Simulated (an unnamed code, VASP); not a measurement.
# Cross-check of In5Cl9 (R-3c) between VASP and the unnamed code, part 2 of 3

Wanted: the spread between two codes on one cell, functional and k mesh. Of the first pair: The structure shown is the start of the unnamed-code relaxation below; VASP solves that cell, so the two are compared at the walk's first step.

VASP 6.6.1 and the unnamed code.

So far: The structure; the unnamed code: relaxation, PBEsol.

### 3. VASP: single point, PBEsol, start cell, pair 1

Level of this step: PBEsol; plane waves and PAW (In_d, Cl) (VASP).

The same cell, functional, mesh and smearing now go to VASP, with its own data sets.

Lines of VASP's logs that name or quote its potential files are left out.

INCAR

```
SYSTEM = In5Cl9
PREC = Accurate
ENCUT = 400
EDIFF = 1E-06
NELM = 120
ISMEAR = -1
SIGMA = 0.01
LREAL = .FALSE.
ALGO = Normal
GGA = PS
NBANDS = 148
LORBIT = 11
LWAVE = .FALSE.
LCHARG = .FALSE.
ISIF = 2
LASPH = .TRUE.
GGA_COMPAT = .FALSE.
EFERMI = MIDGAP
KPAR = 4
```

POSCAR

```
In5Cl9
1.0
    6.1925310000      3.5752600000      5.9476520000
   -6.1925310000      3.5752600000      5.9476520000
    0.0000000000     -7.1505190000      5.9476520000
In Cl
10 18
Direct
    0.1483264673      0.1483264673      0.1483264881
    0.3516734912      0.3516734912      0.3516735119
    0.8516734912      0.8516734912      0.8516735120
    0.6483264672      0.6483264672      0.6483264880
    0.5664893051      0.2499999792      0.9335106741
    0.2499999792      0.9335106533      0.5664893259
    0.9335106533      0.5664893051      0.2500000000
    0.4335106533      0.7499999792      0.0664893259
    0.7499999792      0.0664893051      0.4335106741
    0.0664893051      0.4335106533      0.7500000000
    0.4175457444      0.5786100266      0.7709954935
    0.5786100266      0.7709954727      0.4175457652
    0.7709954727      0.4175457444      0.5786100474
    0.7290044857      0.9213899318      0.0824542348
    0.9213899318      0.0824542140      0.7290045065
    0.0824542140      0.7290044857      0.9213899526
    0.5824542140      0.4213899318      0.2290045065
    0.4213899318      0.2290044857      0.5824542348
    0.2290044857      0.5824542140      0.4213899526
    0.2709954727      0.0786100266      0.9175457652
    0.2499999792      0.4068486210      0.0931513582
    0.0931513374      0.2499999792      0.4068486418
    0.4068486210      0.0931513374      0.2500000000
    0.7499999792      0.5931513374      0.9068486418
    0.9068486210      0.7499999792      0.5931513582
    0.5931513374      0.9068486210      0.7500000000
    0.9175457444      0.2709954727      0.0786100474
    0.0786100266      0.9175457444      0.2709954935
```

KPOINTS

```
Automatic mesh
0
Gamma
3 3 3
0 0 0
```

Potentials, in the order of the species: In_d and Cl (PBE family, release 64).

The run is started by

```bash
mpirun -np 4 vasp_std
```

Numbers of over 12 decimals in the logs are rounded to 6 here.

The program printed:

```text
[banner, memory and clock lines left out]
running    4 mpi-ranks, on    1 nodes
 distrk:  each k-point on    1 cores,    4 groups
 distr:  one band on    1 cores,    1 groups

 POSCAR found type information on POSCAR InCl
 POSCAR found :  2 types and      28 ions
|                                                                             |
|               ----> ADVICE to this user running VASP <----                  |
|                                                                             |
|     You have a (more or less) 'large supercell' and for larger cells it     |
|     might be more efficient to use real-space projection operators.         |
|     Therefore, try LREAL= Auto in the INCAR file.                           |
|     Mind: For very accurate calculation, you might also keep the            |
|     reciprocal projection scheme (i.e. LREAL=.FALSE.).                      |
|                                                                             |

|                                                                             |
|               ----> ADVICE to this user running VASP <----                  |
|                                                                             |
|     You enforced a specific xc type in the INCAR file but a different       |
|     [... a line on the potential file left out ...]
|     I HOPE YOU KNOW WHAT YOU ARE DOING!                                     |
|                                                                             |

 LDA part: xc-table for (Slater+PW92), standard interpolation
 POSCAR, INCAR and KPOINTS ok, starting setup
 FFT: planning ... GRIDC
 FFT: planning ... GRID_SOFT
 FFT: planning ... GRID
 WAVECAR not read
 entering main loop
       N       E                     dE             d eps       ncg     rms          rms(c)
DAV:   1     0.286386409570E+04    0.28639E+04   -0.93824E+04  1800   0.155E+03
DAV:   2     0.511882710069E+03   -0.23520E+04   -0.22907E+04  1912   0.431E+02
DAV:   3    -0.408634494929E+02   -0.55275E+03   -0.52797E+03  2196   0.221E+02
DAV:   4    -0.947798255446E+02   -0.53916E+02   -0.53403E+02  2304   0.684E+01
DAV:   5    -0.964826615735E+02   -0.17028E+01   -0.16963E+01  2424   0.130E+01    0.194E+01
DAV:   6    -0.924768801184E+02    0.40058E+01   -0.74797E+00  2576   0.166E+01    0.126E+01
DAV:   7    -0.920722628858E+02    0.40462E+00   -0.43267E+00  2480   0.988E+00    0.399E+00
DAV:   8    -0.920690564366E+02    0.32064E-02   -0.10678E+00  2680   0.648E+00    0.233E+00
DAV:   9    -0.920724490477E+02   -0.33926E-02   -0.10525E-01  2664   0.157E+00    0.109E+00
DAV:  10    -0.920732476631E+02   -0.79862E-03   -0.15479E-02  2632   0.577E-01    0.398E-01
DAV:  11    -0.920739416351E+02   -0.69397E-03   -0.77900E-03  2520   0.615E-01    0.113E-01
DAV:  12    -0.920740891831E+02   -0.14755E-03   -0.84969E-04  2216   0.176E-01    0.428E-02
DAV:  13    -0.920741095488E+02   -0.20366E-04   -0.16325E-04  2680   0.714E-02    0.264E-02
DAV:  14    -0.920741235769E+02   -0.14028E-04   -0.39122E-05  2064   0.206E-02    0.174E-02
DAV:  15    -0.920741247280E+02   -0.11511E-05   -0.27965E-06  1472   0.841E-03    0.778E-03
DAV:  16    -0.920741253450E+02   -0.61703E-06   -0.58511E-06  1736   0.790E-03
   1 F= -.92074125E+02 E0= -.92074125E+02  d E =0.000000E+00
```

OUTCAR, selected parts (step 3):

```text
ion  position               nearest neighbor table
   1  0.148  0.148  0.148-  27 2.43  20 2.43  28 2.43  23 2.66  22 2.66  21 2.66   2 3.63
   2  0.352  0.352  0.352-  19 2.43  18 2.43  17 2.43  23 2.66  21 2.66  22 2.66   1 3.63
   3  0.852  0.852  0.852-  16 2.43  14 2.43  15 2.43  26 2.66  25 2.66  24 2.66   4 3.63
   4  0.648  0.648  0.648-  13 2.43  12 2.43  11 2.43  26 2.66  24 2.66  25 2.66   3 3.63
   5  0.566  0.250  0.934-
   6  0.250  0.934  0.566-
   7  0.934  0.566  0.250-
   8  0.434  0.750  0.066-
   9  0.750  0.066  0.434-
  10  0.066  0.434  0.750-
  11  0.418  0.579  0.771-   4 2.43
  12  0.579  0.771  0.418-   4 2.43
  13  0.771  0.418  0.579-   4 2.43
  14  0.729  0.921  0.082-   3 2.43
  15  0.921  0.082  0.729-   3 2.43
  16  0.082  0.729  0.921-   3 2.43
  17  0.582  0.421  0.229-   2 2.43
  18  0.421  0.229  0.582-   2 2.43
  19  0.229  0.582  0.421-   2 2.43
  20  0.271  0.079  0.918-   1 2.43
  21  0.250  0.407  0.093-   2 2.66   1 2.66
  22  0.093  0.250  0.407-   1 2.66   2 2.66
  23  0.407  0.093  0.250-   1 2.66   2 2.66
  24  0.750  0.593  0.907-   4 2.66   3 2.66
  25  0.907  0.750  0.593-   3 2.66   4 2.66
  26  0.593  0.907  0.750-   3 2.66   4 2.66
  27  0.918  0.271  0.079-   1 2.43
  28  0.079  0.918  0.271-   1 2.43

  LATTYP: Found a trigonal (rhomboedric) cell.
 ALAT       =     9.3007787998
 COS(alpha) =     0.1133998946

 Subroutine GETGRP returns: Found 12 space group operations
 (whereof  6 operations were pure point group operations)

The static configuration has the point symmetry S_6 .
 The point group associated with its full space group is D_3d.

 Found      6 irreducible k-points:

   k-points           NKPTS =      6   k-points in BZ     NKDIM =      6   number of bands    NBANDS=    148

   dimension x,y,z NGX =    64 NGY =   64 NGZ =   64
   dimension x,y,z NGXF=   128 NGYF=  128 NGZF=  128

   ENCUT  =  400.0 eV  29.40 Ry    5.42 a.u.  15.17 15.17 15.17*2*pi/ulx,y,z

   NELECT =     256.0000    total number of electrons

 k-points in reciprocal lattice and weights: Automatic mesh
   0.00000000  0.00000000  0.00000000       0.037
   0.33333333 -0.00000000 -0.00000000       0.222
   0.33333333  0.33333333 -0.00000000       0.222
  -0.33333333  0.33333333  0.00000000       0.222
   0.33333333  0.33333333  0.33333333       0.074
  -0.33333333  0.33333333  0.33333333       0.222

 average (electrostatic) potential at core
       1 -98.3110       2 -98.3110       3 -98.3110       4 -98.3110       5 -97.7065
       6 -97.7066       7 -97.7065       8 -97.7066       9 -97.7066      10 -97.7066
      11 -92.5286      12 -92.5286      13 -92.5286      14 -92.5286      15 -92.5286
      16 -92.5286      17 -92.5286      18 -92.5286      19 -92.5286      20 -92.5286
      21 -92.9461      22 -92.9461      23 -92.9461      24 -92.9461      25 -92.9461
      26 -92.9461      27 -92.5286      28 -92.5286

 E-fermi :   2.7996

 k-point     1 :       0.0000    0.0000    0.0000
  band No.  band energies     occupation
    ...
    124       0.9376      2.00000
    125       1.3653      2.00000
    126       1.3653      2.00000
    127       1.3655      2.00000
    128       1.3655      2.00000
    129       4.3462      0.00000
    130       4.4822      0.00000
    131       4.8296      0.00000
    132       5.2593      0.00000
    133       5.7026      0.00000
    ...

 k-point     2 :       0.3333   -0.0000   -0.0000
  band No.  band energies     occupation
    ...
    124       0.9297      2.00000
    125       1.1382      2.00000
    126       1.2854      2.00000
    127       1.3590      2.00000
    128       1.3650      2.00000
    129       4.5167      0.00000
    130       4.6041      0.00000
    131       4.8150      0.00000
    132       5.0288      0.00000
    133       5.6213      0.00000
    ...

 k-point     3 :       0.3333    0.3333   -0.0000
  band No.  band energies     occupation
    ...
    124       1.1296      2.00000
    125       1.1784      2.00000
    126       1.2540      2.00000
    127       1.2923      2.00000
    128       1.3876      2.00000
    129       4.4750      0.00000
    130       4.6452      0.00000
    131       4.8873      0.00000
    132       4.9752      0.00000
    133       5.5493      0.00000
    ...

  Total       -4.8203017     -4.8203023     -4.6341862      0.0000000     -0.0000003      0.0000000
  in kB       -9.7748977     -9.7748990     -9.3974816      0.0000000     -0.0000005      0.0000000
  external PRESSURE =      -9.6490928 kB  Pullay stress =       0.0000000 kB

  energy-cutoff  :      400.00
  volume of cell :      790.08
      direct lattice vectors                 reciprocal lattice vectors
     6.192531000  3.575260000  5.947652000     0.080742430  0.046616661  0.056044523
    -6.192531000  3.575260000  5.947652000    -0.080742430  0.046616661  0.056044523
     0.000000000 -7.150519000  5.947652000     0.000000000 -0.093233321  0.056044531

 POSITION                                       TOTAL-FORCE (eV/Angst)
 -----------------------------------------------------------------------------------
      0.00000     -0.00000      2.64658        -0.000000      0.000000      0.070613
      0.00000      0.00000      6.27489        -0.000000     -0.000000     -0.070613
      0.00000      0.00000     15.19637        -0.000000     -0.000000     -0.070613
      0.00000      0.00000     11.56806        -0.000000      0.000000      0.070613
      1.95987     -3.75592     10.40839        -0.044646     -0.077329     -0.000000
     -4.23266      0.18067     10.40839        -0.044646      0.077329     -0.000000
      2.27279      3.57526     10.40839         0.089292      0.000000     -0.000000
     -1.95987      3.75593      7.43456         0.044646      0.077329     -0.000000
      4.23266     -0.18066      7.43456         0.044646     -0.077329     -0.000000
     -2.27279     -3.57526      7.43456        -0.089292      0.000000     -0.000000
     -0.99740     -1.95150     10.51040         0.008236     -0.027937      0.043159
     -1.19135      1.83952     10.51040        -0.028313      0.006836      0.043159
      2.18875      0.11198     10.51040         0.020076      0.021102      0.043159
     -1.19135      5.31100     10.30638        -0.028313     -0.006836     -0.043159
      5.19514     -1.62376     10.30638         0.008236      0.027937     -0.043159
     -4.00378     -3.68724     10.30638         0.020076     -0.021102     -0.043159
      0.99740      1.95150      7.33255        -0.008236      0.027937     -0.043159
      1.19135     -1.83952      7.33255         0.028313     -0.006836     -0.043159
     -2.18875     -0.11198      7.33255        -0.020076     -0.021102     -0.043159
      1.19135     -5.31100      7.53657         0.028313      0.006836      0.043159
     -0.97129      1.68232      4.46074         0.018362     -0.031804     -0.000000
     -0.97129     -1.68232      4.46074         0.018362      0.031804     -0.000000
      1.94258      0.00000      4.46074        -0.036724      0.000000     -0.000000
      0.97129     -1.68232     13.38222        -0.018362      0.031804     -0.000000
      0.97129      1.68232     13.38222        -0.018362     -0.031804     -0.000000
     -1.94258      0.00000     13.38222         0.036724      0.000000     -0.000000
      4.00378      3.68724      7.53657        -0.020076      0.021102      0.043159
     -5.19514      1.62376      7.53657        -0.008236     -0.027937      0.043159
 -----------------------------------------------------------------------------------
    total drift:                                0.000616      0.001591      0.002701

  FREE ENERGIE OF THE ION-ELECTRON SYSTEM (eV)
  ---------------------------------------------------
  free  energy   TOTEN  =       -92.0741253450 eV

  energy  without entropy=      -92.0741253450  energy(sigma->0) =      -92.07412534

 total charge
# of ion       s       p       d       tot
------------------------------------------
    1        0.685   0.611   9.989  11.285
    2        0.685   0.611   9.989  11.285
    3        0.685   0.611   9.989  11.285
    4        0.685   0.611   9.989  11.285
    5        1.205   0.087   9.847  11.139
    6        1.205   0.087   9.847  11.139
    7        1.205   0.087   9.847  11.139
    8        1.205   0.087   9.847  11.139
    9        1.205   0.087   9.847  11.139
   10        1.205   0.087   9.847  11.139
   11        1.594   3.476   0.000   5.070
   12        1.594   3.476   0.000   5.070
   13        1.594   3.476   0.000   5.070
   14        1.594   3.476   0.000   5.070
   15        1.594   3.476   0.000   5.070
   16        1.594   3.476   0.000   5.070
   17        1.594   3.476   0.000   5.070
   18        1.594   3.476   0.000   5.070
   19        1.594   3.476   0.000   5.070
   20        1.594   3.476   0.000   5.070
   21        1.597   3.478   0.000   5.075
   22        1.597   3.478   0.000   5.075
   23        1.597   3.478   0.000   5.075
   24        1.597   3.478   0.000   5.075
   25        1.597   3.478   0.000   5.075
   26        1.597   3.478   0.000   5.075
   27        1.594   3.476   0.000   5.070
   28        1.594   3.476   0.000   5.070
--------------------------------------------------
tot         38.683  65.549  99.038 203.270

[... 3 further parts left out ...]
```

The run ends at a pressure of -0.96 GPa, with forces up to 0.089 eV/Å.

### 4. Differences

Known differences besides the potentials themselves: the cutoff is 420 eV in the unnamed code and 400 eV in VASP; the unnamed code makes its cores anew for this functional, VASP keeps those of its PBE data sets. Total energies have different zeros and are not compared.

Forces on 10 of the 28 atoms, those with the largest forces and the largest differences (eV/Å; atoms numbered as in POSCAR):

| atom | unnamed code x, y, z | VASP x, y, z |
| --- | --- | --- |
| In1 | 0.000, 0.000, 0.077 | 0.000, 0.000, 0.071 |
| In2 | 0.000, 0.000, -0.077 | 0.000, 0.000, -0.071 |
| In3 | 0.000, 0.000, -0.077 | 0.000, 0.000, -0.071 |
| In4 | 0.000, 0.000, 0.077 | 0.000, 0.000, 0.071 |
| In5 | -0.045, -0.079, 0.000 | -0.045, -0.077, 0.000 |
| In6 | -0.045, 0.079, 0.000 | -0.045, 0.077, 0.000 |
| In7 | 0.091, 0.000, 0.000 | 0.089, 0.000, 0.000 |
| In8 | 0.045, 0.079, 0.000 | 0.045, 0.077, 0.000 |
| In9 | 0.045, -0.079, 0.000 | 0.045, -0.077, 0.000 |
| In10 | -0.091, 0.000, 0.000 | -0.089, 0.000, 0.000 |

The forces differ by 2.1 meV/Å r.m.s., which is 5.8 % of the r.m.s. force of 0.036 eV/Å (both taken over all components).

### 5. The unnamed code: relaxation, PBEsol

This run makes the geometry at which the two programs are then compared. The cell compared in this pair holds 755.65 Å³, against 790.08 Å³ for the pair before.

The structure compared here is the end of the unnamed-code relaxation.

This is the run of step 2 again, met here at its other cell.

(Part 2 of 3 ends here.)

[Lines on the potential files, build, host, timing and source positions are cut from VASP's logs without a mark.]

[Logs are printed without paths, hosts, clocks, repeated set-up lines and the standing remarks that a program may print on its own settings, such as how far it seeks lower states.]

[Hosts, paths, dates, database ids (printed as entryN), source tags and the programs' standing remarks are cut or masked in the printed files.]

[VASP runs that did not converge can be left out without a line of their own.]
